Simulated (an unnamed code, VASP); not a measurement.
# NaBrO3 in two plane-wave programs, part 2 of 3

One calculation is typed for both programs; each brings its own data sets and cutoff. How far apart do they land?  The cell is taken from a series of runs on this material, whose earlier steps may have relaxed or scaled it; both programs get it as it stands.

VASP 6.6.1 and the unnamed code.

So far: The structure; the unnamed code: dielectric response, r2SCAN.

**3. VASP: dielectric response, r2SCAN**

Level of this step: r2SCAN; plane waves and PAW (Na_pv, Br, O) (VASP).

The same cell, functional and mesh now go to VASP, with its own data sets and cutoff.

Lines of VASP's logs that name or quote its potential files are left out.

Input file INCAR:

```
SYSTEM = NaBrO3
PREC = Accurate
ENCUT = 580
EDIFF = 1E-07
NELM = 120
ISMEAR = 0
SIGMA = 0.01
LREAL = .FALSE.
ALGO = Normal
METAGGA = R2SCAN
LASPH = .TRUE.
NBANDS = 84
LORBIT = 11
LWAVE = .FALSE.
LCHARG = .FALSE.
ISIF = 2
LCALCEPS = .TRUE.
LPEAD = .TRUE.
GGA_COMPAT = .FALSE.
EFERMI = MIDGAP
LMIXTAU = .TRUE.
KPAR = 4
```

Input file POSCAR:

```
NaBrO3
1.0
    6.7071700000      0.0000000000      0.0000000000
    0.0000000000      6.7071700000      0.0000000000
    0.0000000000      0.0000000000      6.7071700000
Na Br O
4 4 12
Direct
    0.0775000000      0.0775000000      0.0775000000
    0.4225000000      0.9225000000      0.5775000000
    0.5775000000      0.4225000000      0.9225000000
    0.9225000000      0.5775000000      0.4225000000
    0.4067000000      0.4067000000      0.4067000000
    0.0933000000      0.5933000000      0.9067000000
    0.9067000000      0.0933000000      0.5933000000
    0.5933000000      0.9067000000      0.0933000000
    0.2882000000      0.5964000000      0.5085000000
    0.2118000000      0.4036000000      0.0085000000
    0.7882000000      0.9036000000      0.4915000000
    0.7118000000      0.0964000000      0.9915000000
    0.5085000000      0.2882000000      0.5964000000
    0.0085000000      0.2118000000      0.4036000000
    0.4915000000      0.7882000000      0.9036000000
    0.9915000000      0.7118000000      0.0964000000
    0.5964000000      0.5085000000      0.2882000000
    0.4036000000      0.0085000000      0.2118000000
    0.9036000000      0.4915000000      0.7882000000
    0.0964000000      0.9915000000      0.7118000000
```

Input file KPOINTS:

```
Automatic mesh
0
Gamma
3 3 3
0 0 0
```

Potentials, in the order of the species: Na_pv, Br and O (PBE family, release 64).

Started as:

```sh
$ mpirun -np 4 vasp_std
```

The program printed:

```text
[banner, memory and clock lines left out]
running    4 mpi-ranks, on    1 nodes
 distrk:  each k-point on    1 cores,    4 groups
 distr:  one band on    1 cores,    1 groups

 POSCAR found type information on POSCAR NaBrO
 POSCAR found :  3 types and      20 ions
|                                                                             |
|               ----> ADVICE to this user running VASP <----                  |
|                                                                             |
|     You have a (more or less) 'large supercell' and for larger cells it     |
|     might be more efficient to use real-space projection operators.         |
|     Therefore, try LREAL= Auto in the INCAR file.                           |
|     Mind: For very accurate calculation, you might also keep the            |
|     reciprocal projection scheme (i.e. LREAL=.FALSE.).                      |
|                                                                             |

|                                                                             |
|               ----> ADVICE to this user running VASP <----                  |
|                                                                             |
|     You enforced a specific xc type in the INCAR file but a different       |
|     [... a line on the potential file left out ...]
|     I HOPE YOU KNOW WHAT YOU ARE DOING!                                     |
|                                                                             |

 LDA part: xc-table for (None), standard interpolation
 POSCAR, INCAR and KPOINTS ok, starting setup
 FFT: planning ... GRIDC
 FFT: planning ... GRID_SOFT
 FFT: planning ... GRID
 WAVECAR not read
 entering main loop
       N       E                     dE             d eps       ncg     rms          rms(c)
DAV:   1     0.145346192858E+04    0.14535E+04   -0.66798E+04   672   0.177E+03
DAV:   2     0.297327295209E+02   -0.14237E+04   -0.13223E+04   752   0.446E+02
DAV:   3    -0.198857626783E+03   -0.22859E+03   -0.22375E+03   772   0.195E+02
DAV:   4    -0.209635019347E+03   -0.10777E+02   -0.10501E+02   840   0.458E+01
DAV:   5    -0.210082521434E+03   -0.44750E+00   -0.44363E+00   848   0.907E+00    0.661E+01
DAV:   6    -0.165891789765E+03    0.44191E+02   -0.52041E+01   832   0.289E+01    0.254E+01
DAV:   7    -0.148327269719E+03    0.17565E+02   -0.14204E+01   840   0.137E+01    0.297E+01
DAV:   8    -0.148329002622E+03   -0.17329E-02   -0.38428E-01   744   0.260E+00    0.289E+01
DAV:   9    -0.148112898622E+03    0.21610E+00   -0.14467E+00   744   0.448E+00    0.195E+01
DAV:  10    -0.154121373209E+03   -0.60085E+01   -0.46694E+00   684   0.827E+00    0.788E+00
DAV:  11    -0.151168277697E+03    0.29531E+01   -0.71187E-01   672   0.468E+00    0.668E+00
DAV:  12    -0.151206866791E+03   -0.38589E-01   -0.42624E-02   880   0.885E-01    0.499E+00
DAV:  13    -0.150973813140E+03    0.23305E+00   -0.10176E-01   720   0.187E+00    0.243E+00
DAV:  14    -0.151188316923E+03   -0.21450E+00   -0.52334E-02   696   0.101E+00    0.163E+00
[...]
DAV:  22    -0.151247568331E+03    0.20257E-04   -0.20694E-05   728   0.224E-02    0.157E-02
DAV:  23    -0.151247570227E+03   -0.18960E-05   -0.60426E-06   696   0.127E-02    0.714E-03
DAV:  24    -0.151247567492E+03    0.27349E-05   -0.11406E-06   704   0.637E-03    0.271E-03
DAV:  25    -0.151247567382E+03    0.10944E-06   -0.25333E-07   504   0.306E-03    0.565E-04
DAV:  26    -0.151247568298E+03   -0.91544E-06   -0.53665E-07   624   0.440E-03    0.157E-03
DAV:  27    -0.151247567909E+03    0.38902E-06   -0.39812E-08   480   0.122E-03    0.642E-04
DAV:  28    -0.151247567772E+03    0.13655E-06   -0.96777E-09   384   0.524E-04    0.239E-04
DAV:  29    -0.151247567862E+03   -0.90015E-07   -0.66151E-09   364   0.515E-04
       N       E                     dE             d eps       ncg     rms          rms(c)
SDA:   1    -0.151247567861E+03   -0.15125E+03   -0.21757E-09   840   0.544E-09   0.000E+00
DMP:   2    -0.151247567839E+03    0.22039E-07   -0.16040E-09   840   0.400E-09   0.364E-11
[...]
p_tot=(  0.120E-01  0.122E-08  0.616E-10 )
dp_tot=(  0.120E-01  0.971E-09  0.135E-09 )  diag[e(oo)]=(  1.72124    ---      ---   )
DMP:   2    -0.151247650092E+03   -0.82255E-04   -0.50241E-04   840   0.682E-04   0.111E-03
 p_tot=(  0.227E-01  0.104E-08  0.423E-09 )
dp_tot=(  0.227E-01  0.788E-09  0.497E-09 )  diag[e(oo)]=(  2.36113    ---      ---   )
DMP:   3    -0.151247674517E+03   -0.24425E-04   -0.13467E-04   840   0.355E-04  -0.362E-05
 p_tot=(  0.270E-01  0.422E-09  0.430E-09 )
dp_tot=(  0.270E-01  0.171E-09  0.504E-09 )  diag[e(oo)]=(  2.62013    ---      ---   )
DMP:   4    -0.151247681467E+03   -0.69504E-05   -0.13214E-04   840   0.325E-04   0.966E-06
 p_tot=(  0.268E-01  0.129E-09  0.759E-10 )
dp_tot=(  0.268E-01 -0.122E-09  0.149E-09 )  diag[e(oo)]=(  2.60823    ---      ---   )
DMP:   5    -0.151247690242E+03   -0.87749E-05   -0.79645E-05   840   0.143E-04   0.108E-04
 p_tot=(  0.255E-01 -0.106E-11 -0.163E-09 )
dp_tot=(  0.255E-01 -0.252E-09 -0.902E-10 )  diag[e(oo)]=(  2.52629    ---      ---   )
DMP:   6    -0.151247695241E+03   -0.49987E-05   -0.36440E-05   840   0.648E-05   0.505E-05
 p_tot=(  0.249E-01  0.429E-10 -0.204E-09 )
dp_tot=(  0.249E-01 -0.208E-09 -0.131E-09 )  diag[e(oo)]=(  2.49055    ---      ---   )
[...]
SDA:   1    -0.151247567817E+03   -0.80909E-08   -0.12026E-03   840   0.301E-03   0.000E+00
 p_tot=(  0.304E-07  0.120E-01  0.479E-09 )
dp_tot=( -0.176E-06  0.120E-01 -0.141E-09 )  diag[e(oo)]=(    ---    1.72124    ---   )
DMP:   2    -0.151247650102E+03   -0.82286E-04   -0.50241E-04   840   0.682E-04   0.111E-03
 p_tot=( -0.101E-06  0.227E-01 -0.222E-09 )
dp_tot=( -0.308E-06  0.227E-01 -0.841E-09 )  diag[e(oo)]=(    ---    2.36113    ---   )
DMP:   3    -0.151247674517E+03   -0.24415E-04   -0.13467E-04   840   0.355E-04  -0.362E-05
 p_tot=( -0.128E-06  0.270E-01 -0.385E-09 )
dp_tot=( -0.334E-06  0.270E-01 -0.100E-08 )  diag[e(oo)]=(    ---    2.62013    ---   )
DMP:   4    -0.151247681471E+03   -0.69545E-05   -0.13213E-04   840   0.325E-04   0.965E-06
 p_tot=( -0.833E-07  0.268E-01 -0.159E-09 )
dp_tot=( -0.290E-06  0.268E-01 -0.779E-09 )  diag[e(oo)]=(    ---    2.60823    ---   )
DMP:   5    -0.151247690243E+03   -0.87715E-05   -0.79644E-05   840   0.143E-04   0.108E-04
 p_tot=( -0.315E-07  0.255E-01 -0.316E-09 )
dp_tot=( -0.238E-06  0.255E-01 -0.936E-09 )  diag[e(oo)]=(    ---    2.52629    ---   )
DMP:   6    -0.151247695244E+03   -0.50006E-05   -0.36440E-05   840   0.648E-05   0.505E-05
 p_tot=(  0.107E-08  0.249E-01 -0.540E-09 )
dp_tot=( -0.206E-06  0.249E-01 -0.116E-08 )  diag[e(oo)]=(    ---    2.49055    ---   )
DMP:   7    -0.151247697443E+03   -0.21996E-05   -0.19423E-05   840   0.388E-05   0.189E-05
 p_tot=(  0.141E-07  0.252E-01 -0.525E-09 )
dp_tot=( -0.193E-06  0.252E-01 -0.114E-08 )  diag[e(oo)]=(    ---    2.50925    ---   )
DMP:   8    -0.151247698712E+03   -0.12685E-05   -0.11783E-05   840   0.218E-05   0.148E-05
 p_tot=(  0.151E-07  0.257E-01 -0.503E-09 )
dp_tot=( -0.192E-06  0.257E-01 -0.112E-08 )  diag[e(oo)]=(    ---    2.54360    ---   )
DMP:   9    -0.151247699507E+03   -0.79576E-06   -0.65288E-06   840   0.110E-05   0.103E-05
 p_tot=(  0.142E-07  0.261E-01 -0.530E-09 )
dp_tot=( -0.193E-06  0.261E-01 -0.115E-08 )  diag[e(oo)]=(    ---    2.56804    ---   )
DMP:  10    -0.151247699943E+03   -0.43540E-06   -0.36948E-06   840   0.630E-06   0.565E-06
 p_tot=(  0.168E-07  0.263E-01 -0.525E-09 )
dp_tot=( -0.190E-06  0.263E-01 -0.114E-08 )  diag[e(oo)]=(    ---    2.57944    ---   )
DMP:  11    -0.151247700209E+03   -0.26635E-06   -0.22808E-06   840   0.358E-06   0.409E-06
 p_tot=(  0.214E-07  0.264E-01 -0.550E-09 )
dp_tot=( -0.185E-06  0.264E-01 -0.117E-08 )  diag[e(oo)]=(    ---    2.58240    ---   )
DMP:  12    -0.151247700376E+03   -0.16636E-06   -0.12628E-06   840   0.180E-06   0.260E-06
 p_tot=(  0.257E-07  0.264E-01 -0.607E-09 )
dp_tot=( -0.181E-06  0.264E-01 -0.123E-08 )  diag[e(oo)]=(    ---    2.58217    ---   )
DMP:  13    -0.151247700467E+03   -0.91861E-07   -0.70265E-07   840   0.101E-06   0.143E-06
 final diagonalization full
 p_tot=(  0.292E-07  0.264E-01 -0.630E-09 )
dp_tot=( -0.177E-06  0.264E-01 -0.125E-08 )  diag[e(oo)]=(    ---    2.58235    ---   )
       N       E                     dE             d eps       ncg     rms          rms(c)
SDA:   1    -0.151247567807E+03    0.13257E-03   -0.59962E-09   840   0.150E-08   0.000E+00
DMP:   2    -0.151247567833E+03   -0.25917E-07   -0.13516E-09   840   0.500E-09  -0.423E-09
 final diagonalization occupied
 p_tot=(  0.307E-07  0.189E-06  0.283E-09 )
       N       E                     dE             d eps       ncg     rms          rms(c)
 p_tot=(  0.307E-07  0.189E-06  0.283E-09 )
dp_tot=(  0.000E+00  0.000E+00  0.000E+00 )  diag[e(oo)]=(    ---      ---    1.00000 )
SDA:   1    -0.151247567812E+03   -0.50350E-08   -0.12026E-03   840   0.301E-03   0.000E+00
 p_tot=( -0.392E-07  0.989E-08  0.120E-01 )
dp_tot=( -0.699E-07 -0.179E-06  0.120E-01 )  diag[e(oo)]=(    ---      ---    1.72124 )
DMP:   2    -0.151247650101E+03   -0.82289E-04   -0.50241E-04   840   0.682E-04   0.111E-03
 p_tot=( -0.809E-07 -0.125E-06  0.227E-01 )
dp_tot=( -0.112E-06 -0.314E-06  0.227E-01 )  diag[e(oo)]=(    ---      ---    2.36113 )
DMP:   3    -0.151247674516E+03   -0.24415E-04   -0.13467E-04   840   0.355E-04  -0.362E-05
 p_tot=( -0.856E-07 -0.154E-06  0.270E-01 )
dp_tot=( -0.116E-06 -0.343E-06  0.270E-01 )  diag[e(oo)]=(    ---      ---    2.62013 )
DMP:   4    -0.151247681471E+03   -0.69546E-05   -0.13213E-04   840   0.325E-04   0.965E-06
 p_tot=( -0.638E-07 -0.110E-06  0.268E-01 )
dp_tot=( -0.945E-07 -0.299E-06  0.268E-01 )  diag[e(oo)]=(    ---      ---    2.60823 )
DMP:   5    -0.151247690244E+03   -0.87730E-05   -0.79644E-05   840   0.143E-04   0.108E-04
 p_tot=( -0.368E-07 -0.595E-07  0.255E-01 )
dp_tot=( -0.675E-07 -0.249E-06  0.255E-01 )  diag[e(oo)]=(    ---      ---    2.52629 )
DMP:   6    -0.151247695244E+03   -0.50001E-05   -0.36440E-05   840   0.648E-05   0.505E-05
 p_tot=( -0.133E-07 -0.291E-07  0.249E-01 )
dp_tot=( -0.440E-07 -0.218E-06  0.249E-01 )  diag[e(oo)]=(    ---      ---    2.49055 )
DMP:   7    -0.151247697443E+03   -0.21988E-05   -0.19423E-05   840   0.388E-05   0.189E-05
 p_tot=(  0.276E-08 -0.184E-07  0.252E-01 )
dp_tot=( -0.279E-07 -0.207E-06  0.252E-01 )  diag[e(oo)]=(    ---      ---    2.50925 )
DMP:   8    -0.151247698711E+03   -0.12688E-05   -0.11783E-05   840   0.218E-05   0.148E-05
 p_tot=(  0.105E-07 -0.194E-07  0.257E-01 )
dp_tot=( -0.202E-07 -0.208E-06  0.257E-01 )  diag[e(oo)]=(    ---      ---    2.54360 )
DMP:   9    -0.151247699507E+03   -0.79594E-06   -0.65288E-06   840   0.110E-05   0.103E-05
 p_tot=(  0.145E-07 -0.216E-07  0.261E-01 )
dp_tot=( -0.162E-07 -0.211E-06  0.261E-01 )  diag[e(oo)]=(    ---      ---    2.56804 )
DMP:  10    -0.151247699943E+03   -0.43530E-06   -0.36948E-06   840   0.630E-06   0.565E-06
 p_tot=(  0.186E-07 -0.198E-07  0.263E-01 )
dp_tot=( -0.121E-07 -0.209E-06  0.263E-01 )  diag[e(oo)]=(    ---      ---    2.57944 )
DMP:  11    -0.151247700209E+03   -0.26666E-06   -0.22808E-06   840   0.358E-06   0.409E-06
 p_tot=(  0.227E-07 -0.159E-07  0.264E-01 )
dp_tot=( -0.803E-08 -0.205E-06  0.264E-01 )  diag[e(oo)]=(    ---      ---    2.58240 )
DMP:  12    -0.151247700376E+03   -0.16627E-06   -0.12628E-06   840   0.180E-06   0.260E-06
 p_tot=(  0.261E-07 -0.120E-07  0.264E-01 )
dp_tot=( -0.461E-08 -0.201E-06  0.264E-01 )  diag[e(oo)]=(    ---      ---    2.58217 )
DMP:  13    -0.151247700468E+03   -0.91932E-07   -0.70265E-07   840   0.101E-06   0.143E-06
 final diagonalization full
 p_tot=(  0.290E-07 -0.888E-08  0.264E-01 )
dp_tot=( -0.167E-08 -0.198E-06  0.264E-01 )  diag[e(oo)]=(    ---      ---    2.58235 )
   1 F= -.15124770E+03 E0= -.15124770E+03  d E =0.000000E+00
```

[end of part 2 of 3]

[Lines on the potential files, build, host, timing and source positions are cut from VASP's logs without a mark.]

[Logs are printed without paths, hosts, clocks, repeated set-up lines and the standing remarks that a program may print on its own settings, such as how far it seeks lower states.]

[Hosts, paths, dates, database ids (printed as entryN), source tags and the programs' standing remarks are cut or masked in the printed files.]
